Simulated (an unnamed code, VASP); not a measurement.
# Cross-check of Be15C8 (V_Be) between VASP and the unnamed code, part 2 of 2

One calculation is typed for both programs; each brings its own data sets. How far apart do they land? The cell is taken from a series of runs on this material, whose earlier steps may have relaxed, scaled, displaced or heated it; both programs get it as it stands.

VASP 6.6.1 and the unnamed code.

So far: The structure; the unnamed code: single point, HSE06.

In doubt: a hybrid run on one k-point (step 2), which bears on gaps, levels and energies.

## (3) VASP: single point, HSE06

Level of this step: HSE06, spin-polarised from a ferromagnetic start; plane waves and PAW (Be, C) (VASP).

The same cell, functional and mesh now go to VASP, with its own data sets.

Lines of VASP's logs that name or quote its potential files are left out.

The run reads the wave functions of an earlier VASP run, which isn't shown here.

Contents of INCAR:

```
SYSTEM = Be15C8
PREC = Accurate
ENCUT = 520
EDIFF = 1E-06
NELM = 100
ISMEAR = 0
SIGMA = 0.01
LREAL = Auto
ALGO = Normal
LHFCALC = .TRUE.
AEXX = 0.25
GGA = PE
HFSCREEN = 0.208
LASPH = .TRUE.
NELECT = 63
NBANDS = 67
ISPIN = 2
MAGMOM = 0.01 0 0.01 0 0 0 0.01 0.01 0 0 0 0 0.01 -0 -0 0.04 0.05 0.14 0.04 0.04 0.04 0.04 0.1
PRECFOCK = Fast
LORBIT = 11
LWAVE = .FALSE.
LCHARG = .FALSE.
ISIF = 2
NUPDOWN = 1
```

Contents of POSCAR:

```
Be15C8
1.0
    0.0000000000      4.3283941192      4.3283941192
    4.3283941192      0.0000000000      4.3283941192
    4.3283941192      4.3283941192      0.0000000000
Be C
15 8
Direct
    0.1690468646      0.1611197035      0.0654839185
    0.4654804087      0.3687746445      0.8205139936
    0.1959733010      0.2134765732      0.6025481578
    0.4259549125      0.8825711690      0.3468594987
    0.1354294141      0.5276950351      0.1641167625
    0.3201559300      0.8477828187      0.8341505096
    0.1702399870      0.6297197812      0.5433004617
    0.8467164137      0.3256209966      0.4351565197
    0.5735127286      0.1811362940      0.1453483160
    0.8713818971      0.3978624392      0.8709375345
    0.6092306018      0.0441150510      0.6776441017
    0.8952894800      0.8879954829      0.3291502572
    0.5880107131      0.5510270914      0.1810922246
    0.8411977751      0.8134623961      0.9077007635
    0.6391486841      0.6473572946      0.6042327218
    0.0452496793      0.0666891081      0.9529526205
    0.9397921670      0.9220595299      0.5734590698
    0.9210693531      0.4670275863      0.1022228905
    0.9848773158      0.5182132288      0.4915539656
    0.5052149623      0.0495077477      0.0087462301
    0.5093564483      0.0037013894      0.4840208589
    0.4835990543      0.5268847679      0.9697467280
    0.4852741520      0.5502255272      0.5064481644
```

Contents of KPOINTS:

```
Automatic mesh
0
Gamma
1 1 1
0 0 0
```

The projector-augmented-wave data sets are Be and C (PBE family, release 64).

The run is started by

```sh
export OMP_NUM_THREADS=3
mpirun -np 1 vasp_gam
```

Numbers of over 12 decimals in the logs are rounded to 6 here.

Output:

```text
[banner, memory and clock lines left out]
running    1 mpi-ranks, on    1 nodes
 distrk:  each k-point on    1 cores,    1 groups
 distr:  one band on    1 cores,    1 groups
 Offloading initialized ...    1 GPUs detected
 POSCAR found type information on POSCAR BeC
 POSCAR found :  2 types and      23 ions
 LDA part: xc-table for (Slater+PW92), standard interpolation
 found WAVECAR, reading the header
 POSCAR, INCAR and KPOINTS ok, starting setup
 FFT: planning ... GRIDC
 FFT: planning ... GRID_SOFT
 FFT: planning ... GRID
 reading WAVECAR
 the WAVECAR file was read successfully
 initial charge from wavefunction
 entering main loop
       N       E                     dE             d eps       ncg     rms          rms(c)
DAV:   1    -0.124525289662E+03   -0.12453E+03   -0.14484E+00   312   0.527E+00    0.125E+00
DAV:   2    -0.124542819343E+03   -0.17530E-01   -0.56173E-02   328   0.768E-01    0.919E-01
DAV:   3    -0.124541528755E+03    0.12906E-02   -0.48851E-03   344   0.226E-01    0.531E-01
DAV:   4    -0.124540807136E+03    0.72162E-03   -0.13471E-03   336   0.117E-01    0.299E-01
DAV:   5    -0.124540509589E+03    0.29755E-03   -0.31952E-04   336   0.555E-02    0.173E-01
DAV:   6    -0.124540405356E+03    0.10423E-03   -0.10059E-04   320   0.306E-02    0.993E-02
DAV:   7    -0.124540369144E+03    0.36212E-04   -0.25625E-05   320   0.173E-02    0.567E-02
DAV:   8    -0.124540357253E+03    0.11891E-04   -0.89501E-06   320   0.108E-02    0.318E-02
DAV:   9    -0.124540353848E+03    0.34051E-05   -0.26168E-06   232   0.582E-03    0.180E-02
DAV:  10    -0.124540353021E+03    0.82661E-06   -0.99079E-07   200   0.366E-03
   1 F= -.12454035E+03 E0= -.12454035E+03  d E =-.451938E-28  mag=     1.0000
```

From OUTCAR (step 3):

```text
NELECT = 63

 ion  position               nearest neighbor table
   1  0.169  0.161  0.065-  16 1.66  20 1.71  18 1.76  10 2.15   2 2.20   4 2.33  12 2.37
   2  0.465  0.369  0.821-  23 1.65  20 1.66  22 1.70  15 1.98   9 2.00  11 2.17   1 2.20   5 2.30
                             8 2.36
   3  0.196  0.213  0.603-  19 1.68  21 1.71  16 1.78   6 1.95  10 2.07   7 2.32
   4  0.426  0.883  0.347-  23 1.69  20 1.71  21 1.72   9 1.99  15 2.04   7 2.23  13 2.27   1 2.33

  LATTYP: Found a face centered cubic cell.
 ALAT       =     8.6567882384

 Subroutine GETGRP returns: Found  1 space group operations
 (whereof  1 operations were pure point group operations)

The static configuration has the point symmetry C_1 .

 Found      1 irreducible k-points:

   k-points           NKPTS =      1   k-points in BZ     NKDIM =      1   number of bands    NBANDS=     67

   dimension x,y,z NGX =    48 NGY =   48 NGZ =   48
   dimension x,y,z NGXF=    96 NGYF=   96 NGZF=   96

   ENCUT  =  520.0 eV  38.22 Ry    6.18 a.u.  11.38 11.38 11.38*2*pi/ulx,y,z

 k-points in reciprocal lattice and weights: Automatic mesh
   0.00000000  0.00000000  0.00000000       1.000

  exchange ACFDT corr.  =         0.00000000  see jH, gK, PRB 81, 115126

 average (electrostatic) potential at core
       1 -29.9916       2 -30.1144       3 -30.4045       4 -30.2539       5 -30.7830
       6 -30.2522       7 -30.0617       8 -30.5750       9 -30.2512      10 -30.4233
      11 -30.2694      12 -30.5156      13 -30.6672      14 -30.1327      15 -29.8522
      16 -41.8791      17 -41.9953      18 -42.2385      19 -42.4314      20 -41.8295
      21 -42.1683      22 -42.0884      23 -41.9535

 E-fermi :   5.8475

 spin component 1
 k-point     1 :       0.0000    0.0000    0.0000
  band No.  band energies     occupation
    ...
     29       5.1593      1.00000
     30       5.4716      1.00000
     31       5.6775      1.00000
     32       6.0887      1.00000
     33       8.7448      0.00000
     34       9.4320      0.00000
     35      10.2153      0.00000
     36      11.8537      0.00000
     37      12.0565      0.00000
     38      12.1887      0.00000
    ...

 spin component 2
 k-point     1 :       0.0000    0.0000    0.0000
  band No.  band energies     occupation
    ...
     27       4.9565      1.00000
     28       4.9915      1.00000
     29       5.2906      1.00000
     30       5.6710      1.00000
     31       5.7704      1.00000
     32       7.6182      0.00000
     33       8.8440      0.00000
     34       9.4817      0.00000
     35      10.3409      0.00000
     36      11.8930      0.00000
    ...

  Total       27.0903372     27.1295751     35.7381960      1.2059706      0.8420331      6.8516443
  in kB      267.6175578    268.0051777    353.0472380     11.9134328      8.3182004     67.6854005
  external PRESSURE =     296.2233245 kB  Pullay stress =       0.0000000 kB

  energy-cutoff  :      520.00
  volume of cell :      162.18
      direct lattice vectors                 reciprocal lattice vectors
     0.000000000  4.328394119  4.328394119    -0.115516283  0.115516283  0.115516283
     4.328394119  0.000000000  4.328394119     0.115516283 -0.115516283  0.115516283
     4.328394119  4.328394119  0.000000000     0.115516283  0.115516283 -0.115516283

 POSITION                                       TOTAL-FORCE (eV/Angst)
 -----------------------------------------------------------------------------------
      0.98083      1.01514      1.42909        -0.077736      0.054585     -0.080077
      5.14771      5.56629      3.61098         0.068082      0.103872     -0.002357
      3.53208      3.45632      1.77226        -0.059268     -0.012653     -0.044934
      5.32146      3.34505      5.66382         0.029860      0.070646      0.051168
      2.99443      1.29655      2.87026         0.051352      0.056015      0.020850
      7.28007      4.99629      5.05530         0.046910      0.020834      0.010322
      5.07729      3.08848      3.46254         0.086830     -0.033568      0.021719
      3.29294      5.54845      5.07434        -0.071566      0.054485      0.049796
      1.41315      3.11151      3.26642        -0.047366     -0.019987     -0.032500
      5.49187      7.54145      5.49379        -0.075412     -0.011353     -0.081820
      3.12406      5.57010      2.82794        -0.072572      0.041534      0.029414
      5.26829      5.29986      7.71876         0.082396      0.005494     -0.020312
      3.16890      3.32898      4.93020        -0.026007     -0.013711     -0.001005
      7.44987      7.56992      7.16202        -0.003592     -0.094100      0.090933
      5.41737      5.38184      5.56850         0.012136     -0.025355      0.034193
      4.41341      4.32061      0.48452        -0.020371      0.017381      0.120109
      6.47319      6.54995      8.05883         0.009910      0.013759     -0.116449
      2.46394      4.42921      6.00823         0.102281     -0.016804      0.034915
      4.37067      6.39058      6.50597        -0.113550     -0.012997     -0.061747
      0.25215      2.22463      2.40106         0.113605     -0.054157     -0.013863
      2.11105      4.29973      2.22072        -0.023004     -0.079701     -0.036601
      6.47801      6.29065      4.37377        -0.007913     -0.071573      0.029165
      4.57370      4.29257      4.48205        -0.005003      0.007355     -0.000920
 -----------------------------------------------------------------------------------
    total drift:                               -0.006845      0.001560      0.005106

  FREE ENERGIE OF THE ION-ELECTRON SYSTEM (eV)
  ---------------------------------------------------
  free  energy   TOTEN  =      -124.5403530212 eV

  energy  without entropy=     -124.5403530212  energy(sigma->0) =     -124.54035302

 total charge
# of ion       s       p       d       tot
------------------------------------------
    1        0.476   0.962   0.000   1.438
    2        0.497   1.109   0.000   1.606
    3        0.456   0.975   0.000   1.431
    4        0.458   0.990   0.000   1.447
    5        0.422   0.856   0.000   1.278
    6        0.495   1.014   0.000   1.509
    7        0.482   0.975   0.000   1.456
    8        0.407   0.862   0.000   1.269
    9        0.442   0.991   0.000   1.433
   10        0.422   0.922   0.000   1.345
   11        0.452   0.995   0.000   1.447
   12        0.407   0.832   0.000   1.239
   13        0.435   0.903   0.000   1.337
   14        0.441   0.890   0.000   1.331
   15        0.445   1.121   0.000   1.566
   16        0.834   1.755   0.000   2.589
   17        0.839   1.719   0.000   2.558
   18        0.812   1.792   0.000   2.604
   19        0.820   1.785   0.000   2.605
   20        0.813   1.831   0.000   2.643
   21        0.802   1.840   0.000   2.642
   22        0.815   1.827   0.000   2.642
   23        0.837   1.821   0.000   2.658
--------------------------------------------------
tot         13.307  28.763   0.000  42.070

 magnetization (x)
# of ion       s       p       d       tot
------------------------------------------
    1       -0.002   0.012   0.000   0.010
    2        0.000   0.012   0.000   0.013
    3        0.001   0.030   0.000   0.031
    4        0.000  -0.002   0.000  -0.002
    5       -0.001   0.004   0.000   0.003
    6       -0.000   0.005   0.000   0.005
    7       -0.000   0.023   0.000   0.023
    8       -0.002   0.017   0.000   0.016
    9        0.000  -0.000   0.000  -0.000
   10       -0.003   0.002   0.000  -0.001
   11       -0.000   0.005   0.000   0.005
   12        0.000   0.001   0.000   0.001
   13       -0.001   0.018   0.000   0.017
   14       -0.002  -0.003   0.000  -0.005
   15       -0.002  -0.002   0.000  -0.004
   16        0.002   0.043   0.000   0.046
   17        0.004   0.053   0.000   0.058
   18        0.009   0.134   0.000   0.143
   19        0.004   0.037   0.000   0.041
   20        0.002   0.041   0.000   0.043
   21        0.005   0.041   0.000   0.046
   22        0.002   0.039   0.000   0.040
   23        0.005   0.108   0.000   0.113
--------------------------------------------------
tot          0.023   0.618   0.000   0.641
```

The run ends at a pressure of 29.62 GPa, with forces up to 0.13 eV/Å.

## (4) Differences

Known differences besides the potentials themselves: exact exchange at q = 0 is treated differently, which shows on coarse meshes; VASP keeps PBE cores, the unnamed code makes them for the functional; fixed occupations in the unnamed code, narrow Gaussian smearing in VASP; the cutoff is 420 eV in the unnamed code and 520 eV in VASP (PREC = Accurate, projectors in real space); VASP takes a coarser grid for exact exchange (PRECFOCK = Fast); site moments are counted in spheres of each program's own size. Total energies have different zeros and are not compared.

The two programs side by side:

```tsv
quantity	unnamed code	VASP	difference
total moment, fixed by the input (μB)	1.00	1.00	0.00
moment on C18 (μB)	0.14	0.14	-0.01
moment on C23 (μB)	0.10	0.11	-0.01
moment on C17 (μB)	0.05	0.06	0.00
```

Forces on 8 of the 23 atoms, those with the largest forces and the largest differences (eV/Å; atoms numbered as in POSCAR):

```tsv
atom	unnamed code x, y, z	VASP x, y, z
Be1	-0.104, 0.042, -0.108	-0.078, 0.055, -0.080
Be2	0.093, 0.139, 0.004	0.068, 0.104, -0.002
Be11	-0.120, 0.082, 0.054	-0.073, 0.042, 0.029
Be12	0.121, 0.027, -0.032	0.082, 0.005, -0.020
Be14	-0.017, -0.140, 0.107	-0.004, -0.094, 0.091
C16	-0.006, 0.027, 0.161	-0.020, 0.017, 0.120
C19	-0.141, -0.019, -0.069	-0.114, -0.013, -0.062
C20	0.148, -0.069, -0.014	0.114, -0.054, -0.014
```

The forces differ by 22 meV/Å r.m.s., which is 38.8 % of the r.m.s. force of 0.056 eV/Å (both taken over all components). The cell carries a charge of -1 e against a uniform background, so its pressure also hangs on how the neutralising background is counted, and in a defect's cell a gap may be the spacing between its levels.

## (5) Summary of results

```yaml
r_m_s_force_difference_single_point_hse06: 22 meV/Å
```

In words: The r.m.s. force difference is 22 meV/Å (single point, HSE06), beyond the 12 meV/Å picked in this series as the mark of a large difference. What causes the difference of the single point, HSE06 pair stays open here. How closely two codes agree says nothing of how well the functional describes the real material.

[Lines on the potential files, build, host, timing and source positions are cut from VASP's logs without a mark.]

[Logs are printed without paths, hosts, clocks, repeated set-up lines and the standing remarks that a program may print on its own settings, such as how far it seeks lower states.]

[Hosts, paths, dates, database ids (printed as entryN), source tags and the programs' standing remarks are cut or masked in the printed files.]

[VASP runs that did not converge can be left out without a line of their own.]
